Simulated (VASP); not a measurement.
# ScSi11N16 (a cell with a defect) in VASP: notebook

The runs below take ScSi11N16 (a cell with a defect) through single point, with PBE.

All numbers are computed with VASP 6.6.1; they aren't measurements. Logs are shortened: lines on timing, memory, paths and dates and some standing lists are left out, and cuts for length are marked.

### 1 The cell of the first run

The cell holds a defect, 28 atoms: a = 7.663 Å, b = 7.663 Å, c = 5.852 Å, α = 90.00°, β = 90.00°, γ = 120.00°.

### 2 Single point, PBE, collinear spin

INCAR

```
SYSTEM = ScSi11N16
  PREC = Accurate
  ENCUT = 520
  EDIFF = 1E-6
  ISMEAR = -1
  SIGMA = 0.01
  LREAL = .False.
  LASPH = .True.
  NELM = 200
  ALGO = Normal
  ISIF = 2
  LWAVE = .False.
  LCHARG = .False.
  ISPIN = 2
  MAGMOM = 0 0 0 0 0 0 0 0 0 0 0 0.08 0.18 0.07 0.06 0.07 0.1 0.09 0.03 0.09 0.37 0.08 0.09 0.03 0.11 0.04 0.03 -0.01
  LORBIT = 11
  NUPDOWN = 2.0
  LMAXMIX = 4
  GGA = PE
  NBANDS = 92
  NELECT = 134.0
  GGA_COMPAT = .False.
```

KPOINTS

```
Automatic mesh
0
Gamma
  1 1 1
  0 0 0
```

POSCAR

```
ScSi11N16
1.0
    7.6633883346      0.0000000000      0.0000000000
   -3.8316941673      6.6366889768      0.0000000000
    0.0000000000      0.0000000000      5.8522779955
Si N Sc
11 16 1
Direct
    0.2326968775      0.8287999649      0.3745535741
    0.3941583886      0.2266347586      0.1280695311
    0.8223873613      0.5895352699      0.1252658208
    0.1721844554      0.4156947681      0.3648436545
    0.5926296962      0.7635434814      0.3723693290
    0.7628986359      0.1701007300      0.1245883904
    0.2326549847      0.8289177973      0.8763273165
    0.8416248646      0.6072014461      0.6245058584
    0.1703992242      0.4145161469      0.8832041917
    0.5943408090      0.7651993759      0.8745933686
    0.7874117342      0.1672152732      0.6238147966
    0.3354608061      0.6726724327      0.3656510629
    0.6558173595      0.3266046723      0.1266579017
    0.9704249551      0.6750067481      0.3694033340
    0.3002330461      0.9708037006      0.1256766481
    0.6692940233      0.6969503068      0.1232929971
    0.3255887163      0.3188905025      0.3481622810
    0.0175294089      0.3492013146      0.1242272712
    0.7097894373      0.0263275136      0.3742048481
    0.3356514934      0.6715638766      0.8781956460
    0.7182515621      0.3482110944      0.6259052203
    0.9704222155      0.6741984662      0.8809316063
    0.2936656071      0.9543515481      0.6256123580
    0.6598415558      0.6832203394      0.6240585582
    0.3159532505      0.3093188676      0.9076065719
    0.0468402801      0.3269654283      0.6235738101
    0.7087807716      0.0273130144      0.8739765454
    0.4216844026      0.2567604174      0.6288439235
```

Potentials or basis: VASP PAW PBE potentials, release 64 (Si, N, Sc_sv).

Command:

```bash
$ cat potpaw_PBE.64/Si/POTCAR potpaw_PBE.64/N/POTCAR potpaw_PBE.64/Sc_sv/POTCAR > POTCAR
$ mpirun -np 1 vasp_gam > vasp.out
```

OUTCAR:

```text
SYSTEM = ScSi11N16
   PREC = Accurate
   ENCUT = 520
   EDIFF = 1E-6
   ISMEAR = -1
   LREAL = .False.
   LASPH = .True.
   NELM = 200
   ISIF = 2
   ISPIN = 2
   LORBIT = 11
   NUPDOWN = 2.0
   GGA = PE
   NELECT = 134.0

 ion  position               nearest neighbor table
   1  0.233  0.829  0.375-  23 1.69  12 1.73  15 1.74  14 1.75   7 2.92   7 2.94   4 2.96   8 2.99
                             2 3.02   5 3.04   3 3.10  28 3.21
   2  0.394  0.227  0.128-  25 1.67  17 1.68  15 1.72  13 1.75  28 2.93  28 2.94   1 3.02   7 3.04
                             3 3.06   4 3.06   6 3.07   9 3.09
   3  0.822  0.590  0.125-  14 1.74  22 1.74  16 1.74  13 1.77   8 2.93   8 2.93   6 3.01   5 3.05
                            10 3.06   2 3.06   7 3.10   1 3.10
   4  0.172  0.416  0.365-  17 1.68  12 1.73  26 1.74  18 1.74   9 2.82   1 2.96   5 2.98  11 3.00
                             9 3.03   2 3.06   6 3.07  28 3.14
   5  0.593  0.764  0.372-  12 1.73  16 1.74  19 1.75  24 1.77  10 2.91  10 2.94   4 2.98   1 3.04
                             3 3.05  11 3.06   6 3.07   8 3.09
   6  0.763  0.170  0.125-  18 1.74  19 1.75  27 1.75  13 1.76  11 2.93  11 2.94   3 3.01   2 3.07
                             9 3.07  10 3.07   5 3.07   4 3.07
   7  0.233  0.829  0.876-  23 1.69  15 1.74  20 1.74  22 1.75   1 2.92   1 2.94   9 2.97   8 2.99
                             2 3.04  10 3.05   3 3.10  28 3.19
   8  0.842  0.607  0.625-  21 1.72  14 1.72  22 1.73  24 1.76   3 2.93   3 2.93   1 2.99  28 2.99
                             7 2.99  10 3.08   5 3.09
   9  0.170  0.415  0.883-  25 1.68  20 1.73  26 1.74  18 1.74   4 2.82   7 2.97  11 2.99  10 3.01
[... 9 lines left out ...]
  16  0.669  0.697  0.123-   3 1.74  10 1.74   5 1.74
  17  0.326  0.319  0.348-   2 1.68   4 1.68  28 1.95
[... 8 lines left out ...]
  26  0.047  0.327  0.624-  11 1.74   9 1.74   4 1.74
  27  0.709  0.027  0.874-  11 1.73  10 1.74   6 1.75
  28  0.422  0.257  0.629-  25 1.95  17 1.95  23 2.01  21 2.02   2 2.93   2 2.94   8 2.99   9 3.12
                             4 3.14   7 3.19  11 3.20   1 3.21

  LATTYP: Found a hexagonal cell.
 ALAT       =     7.6633883346
 C/A-ratio  =     0.7636671587

  Lattice vectors:

 A1 = (   7.6633883346,   0.0000000000,   0.0000000000)
 A2 = (  -3.8316941673,   6.6366889768,   0.0000000000)
 A3 = (   0.0000000000,   0.0000000000,   5.8522779955)

Analysis of symmetry for initial positions (statically):
=====================================================================
 Subroutine PRICEL returns:
 Original cell was already a primitive cell.

 Routine SETGRP: Setting up the symmetry group for a
 hexagonal supercell.

 Subroutine GETGRP returns: Found  1 space group operations
 (whereof  1 operations were pure point group operations)
 out of a pool of 24 trial point group operations.

The static configuration has the point symmetry C_1 .

Analysis of symmetry for dynamics (positions and initial velocities):
=====================================================================
[... 203 lines left out ...]
 cond. band min:       6.2385687103   @ k =   0.0000   0.0000   0.0000
 fundamental gap:      0.0621287587
 Fermi energy:         6.2468027586

 spin component 1

 k-point     1 :       0.0000    0.0000    0.0000
  band No.  band energies     occupation
      1     -40.4555      1.00000
      2     -19.3994      1.00000
      3     -19.3477      1.00000
      4     -19.3192      1.00000
      5     -11.7145      1.00000
      6     -10.3820      1.00000
[... 71 lines left out ...]
     78      11.9541      0.00000
     79      12.1509      0.00000
 Fermi energy:         6.2074980595

 spin component 2

 k-point     1 :       0.0000    0.0000    0.0000
  band No.  band energies     occupation
      1     -40.4679      1.00000
      2     -19.4073      1.00000
      3     -19.3577      1.00000
      4     -19.3297      1.00000
      5     -11.6138      1.00000
      6     -10.3046      1.00000
[... 71 lines left out ...]
     78      11.9796      0.00000
     79      12.1834      0.00000
 [bands above 79 left out]

------------------------ aborting loop because EDIFF is reached ----------------------------------------

  FORCE on cell =-STRESS in cart. coord.  units (eV):
  Direction    XX          YY          ZZ          XY          YZ          ZX
  --------------------------------------------------------------------------------------
  -------------------------------------------------------------------------------------
  Total        4.5882199     -2.9827666     20.0391594     -0.0129506     -0.2778646     -0.5601782
  in kB       24.6977599    -16.0558244    107.8680520     -0.0697112     -1.4957072     -3.0153626
  external PRESSURE =      38.8366625 kB  Pullay stress =       0.0000000 kB

 VOLUME and BASIS-vectors are now :
 -----------------------------------------------------------------------------
  energy-cutoff  :      520.00
  volume of cell :      297.64
      direct lattice vectors                 reciprocal lattice vectors
     7.663388335  0.000000000  0.000000000     0.130490581  0.075338772  0.000000000
    -3.831694167  6.636688977  0.000000000     0.000000000  0.150677545  0.000000000
     0.000000000  0.000000000  5.852277995     0.000000000  0.000000000  0.170873633

 POSITION                                       TOTAL-FORCE (eV/Angst)
 -----------------------------------------------------------------------------------
     -1.39246      5.50049      2.19199        -0.094904      0.121791      0.237089
      2.15219      1.50410      0.74950        -0.451229      0.610461     -0.019762
      4.04335      3.91256      0.73309         0.189283      0.594743     -0.026751
     -0.27330      2.75884      2.13517        -0.234350     -0.272349      0.653940
      1.61589      5.06740      2.17921         0.287512     -0.238994     -0.020770
      5.19461      1.12891      0.72913         0.408051     -0.304093     -0.014762
[... 20 lines left out ...]
      5.32701      0.18127      5.11475        -0.095551      0.386849      0.158575
      2.24770      1.70404      3.68017        -1.351647      0.291559     -0.096193
 -----------------------------------------------------------------------------------
    total drift:                                0.000351     -0.000081      0.000332

  FREE ENERGIE OF THE ION-ELECTRON SYSTEM (eV)
  ---------------------------------------------------
  free  energy   TOTEN  =      -230.1321080878 eV

  energy  without entropy=     -230.1285649979  energy(sigma->0) =     -230.13033654

 total charge

# of ion       s       p       d       tot
------------------------------------------
    1        0.663   0.987   0.000   1.650
    2        0.684   1.034   0.000   1.717
    3        0.663   0.951   0.000   1.614
    4        0.668   0.993   0.000   1.661
    5        0.659   0.948   0.000   1.607
    6        0.659   0.945   0.000   1.603
[... 20 lines left out ...]
   27        1.202   2.732   0.000   3.934
   28        2.283   6.299   1.440  10.022
--------------------------------------------------
tot         29.100  60.459   1.440  91.000

 magnetization (x)

# of ion       s       p       d       tot
------------------------------------------
    1       -0.002  -0.001   0.000  -0.003
    2       -0.002  -0.001   0.000  -0.003
    3       -0.001  -0.002   0.000  -0.004
    4       -0.001  -0.002   0.000  -0.002
    5       -0.001  -0.001   0.000  -0.002
    6       -0.001  -0.003   0.000  -0.004
[... 20 lines left out ...]
   27        0.001   0.029   0.000   0.030
   28       -0.002   0.003  -0.019  -0.018
--------------------------------------------------
tot          0.031   1.388  -0.019   1.400
```

stdout:

```text
POSCAR found type information on POSCAR SiN Sc
 POSCAR found :  3 types and      28 ions
 scaLAPACK will be used
 -----------------------------------------------------------------------------
|                                                                             |
|                                                                             |
|     You have a (more or less) 'large supercell' and for larger cells it     |
|     might be more efficient to use real-space projection operators.         |
|     Therefore, try LREAL= Auto in the INCAR file.                           |
|     Mind: For very accurate calculation, you might also keep the            |
|     reciprocal projection scheme (i.e. LREAL=.FALSE.).                      |
|                                                                             |
 -----------------------------------------------------------------------------

 LDA part: xc-table for (Slater+PW92), standard interpolation
 POSCAR, INCAR and KPOINTS ok, starting setup
 FFT: planning ... GRIDC
 FFT: planning ... GRID_SOFT
 FFT: planning ... GRID
 WAVECAR not read
 entering main loop
 the old and the new charge density differ
 old charge density:   135.00000 new  134.00000
    0.445E+01
```

Wall time 4.1 min (1 thread of Intel Xeon 8481C, shared host); peak memory 0.53 GiB.

What came out:

| Quantity | Value |
| --- | --- |
| Free energy | -230.1321 eV |
| Largest force | 1.386 eV/Å |
| Net moment | 2.00 μB per cell |
| Site moments | Si -0.00, -0.01 (each value once); N +0.08, +0.17, +0.07, +0.05, +0.10, +0.03, +0.35, +0.09, +0.11, +0.04 (each value once); Sc -0.02 μB |
| Valence electrons inside the program's atomic spheres | Si 1.65, 1.72, 1.61, 1.66, 1.60, 1.64 (each value once); N 3.95, 3.89, 3.94, 3.96, 3.93, 3.87, 3.92, 3.90 (each value once); Sc 10.02 |

Forces on the atoms (eV/Å):
```
Si  -0.095  0.122  0.237
Si  -0.451  0.610 -0.020
Si   0.189  0.595 -0.027
Si  -0.234 -0.272  0.654
Si   0.288 -0.239 -0.021
Si   0.408 -0.304 -0.015
Si   0.038  0.023 -0.231
Si   0.237  0.063  0.081
Si  -0.105 -0.197 -0.679
Si   0.095 -0.357  0.039
Si   0.573  0.273  0.007
N   -0.075  0.101  0.154
N    0.027 -0.063 -0.062
N   -0.184 -0.076  0.144
N    0.198 -0.426  0.015
N   -0.235  0.237  0.045
N    0.572 -0.553  0.370
N   -0.184  0.063  0.122
N   -0.153  0.393 -0.121
N   -0.081  0.173 -0.004
N    0.036  0.232 -0.018
N   -0.237 -0.111 -0.219
N   -0.064 -0.955 -0.067
N   -0.204  0.250  0.009
N    0.617 -0.359 -0.476
N    0.471  0.097  0.018
N   -0.096  0.387  0.159
Sc  -1.352  0.292 -0.096
```

Caveat: the k points lie up to 1.07 Å⁻¹ apart, too coarse for converged energies, forces and pressures; the cell carries a net charge on a neutralising background, which shifts energy and pressure; the cell is charged against a uniform background, so pressure and absolute levels hang on convention; the total moment is fixed, so each spin has its own Fermi level and the state may be an excited one.

### 3 Single point, PBE

INCAR

```
SYSTEM = ScSi11N16
PREC = Accurate
ENCUT = 520
EDIFF = 1E-6
ISMEAR = 0
SIGMA = 0.01
LREAL = .False.
LASPH = .True.
NELM = 120
ALGO = Normal
ISIF = 2
LWAVE = .False.
LCHARG = .False.
GGA = PE
NBANDS = 88
NELECT = 136.0
GGA_COMPAT = .False.
```

KPOINTS

```
Automatic mesh
0
Gamma
  1 1 1
  0.25 0.25 0.25
```

POSCAR

```
ScSi11N16
1.0
    7.6633883346      0.0000000000      0.0000000000
   -3.8316941673      6.6366889768      0.0000000000
    0.0000000000      0.0000000000      5.8522779955
Si N Sc
11 16 1
Direct
    0.2309635892      0.8245275083      0.3724042890
    0.3953662821      0.2304722268      0.1244047885
    0.8213425391      0.5893221434      0.1251139108
    0.1691717022      0.4091467686      0.3654135137
    0.5904861481      0.7638403548      0.3724341882
    0.7589999211      0.1717779677      0.1246702548
    0.2315363992      0.8248880297      0.8747600879
    0.8358847203      0.5981453994      0.6256833351
    0.1697883972      0.4095468307      0.8802251051
    0.5905466699      0.7635399306      0.8740330995
    0.7803603116      0.1744746048      0.6250373701
    0.3326589584      0.6673669124      0.3664555675
    0.6559639125      0.3290282564      0.1283290899
    0.9690792391      0.6752838372      0.3692545646
    0.3041205758      0.9704781525      0.1237684560
    0.6689979998      0.6985373466      0.1234251581
    0.3135823871      0.3043322106      0.3466126519
    0.0155161904      0.3439788860      0.1225235673
    0.7042828813      0.0267032917      0.3747244506
    0.3330443591      0.6675674047      0.8761421493
    0.7068049881      0.3459791505      0.6314716044
    0.9699008544      0.6770131879      0.8815155170
    0.2898826200      0.9478048955      0.6236366059
    0.6635134312      0.6891540705      0.6231905115
    0.3160282744      0.3068665660      0.9020785847
    0.0405459816      0.3274252990      0.6230064056
    0.7038959214      0.0262676529      0.8740329195
    0.4133484131      0.2458037874      0.6239599212
```

Potentials or basis: VASP PAW PBE potentials, release 64 (Si, N, Sc_sv).

Command:

```bash
$ cat potpaw_PBE.64/Si/POTCAR potpaw_PBE.64/N/POTCAR potpaw_PBE.64/Sc_sv/POTCAR > POTCAR
$ mpirun -np 1 vasp_std > vasp.out
```

It took 4.8 min on 1 thread of Intel Xeon 8481C, shared host; peak memory 0.48 GiB.

It converged, with:

```yaml
Free_energy: -221.4691 eV
Largest_force: 0.200 eV/Å
```

Forces on the atoms (eV/Å):
```
Si  -0.072 -0.076  0.013
Si  -0.065  0.108  0.009
Si   0.010 -0.039  0.000
Si   0.016  0.007  0.010
Si   0.021 -0.103  0.013
Si   0.082  0.134 -0.075
Si  -0.074 -0.083  0.047
Si   0.050 -0.006 -0.014
Si  -0.011  0.004 -0.007
Si   0.021 -0.085  0.014
Si   0.072  0.065 -0.006
N   -0.006  0.016  0.050
N    0.086  0.006 -0.036
N    0.098  0.093  0.050
N    0.021 -0.107 -0.007
N   -0.034  0.004  0.037
N   -0.016  0.043 -0.195
N   -0.114 -0.097  0.047
N   -0.032  0.086  0.044
N   -0.051  0.010  0.079
N    0.053  0.020 -0.125
N    0.057  0.059 -0.120
N    0.006 -0.115 -0.032
N   -0.030  0.027  0.031
N    0.024 -0.015  0.091
N   -0.057 -0.094  0.029
N   -0.006  0.066  0.023
Sc  -0.051  0.072  0.030
```

Levels at points of the mesh, in eV from the Fermi level:
```tsv
k point	band 65	band 66	band 67	band 68	band 69	band 70	band 71	band 72
(0.25, 0.25, 0.25)	-0.77	-0.60	-0.34	-0.21	4.55	4.72	5.02	5.15
```

Caveat: the cell carries a net charge on a neutralising background, which shifts energy and pressure; the cell is charged against a uniform background, so pressure and absolute levels hang on convention.
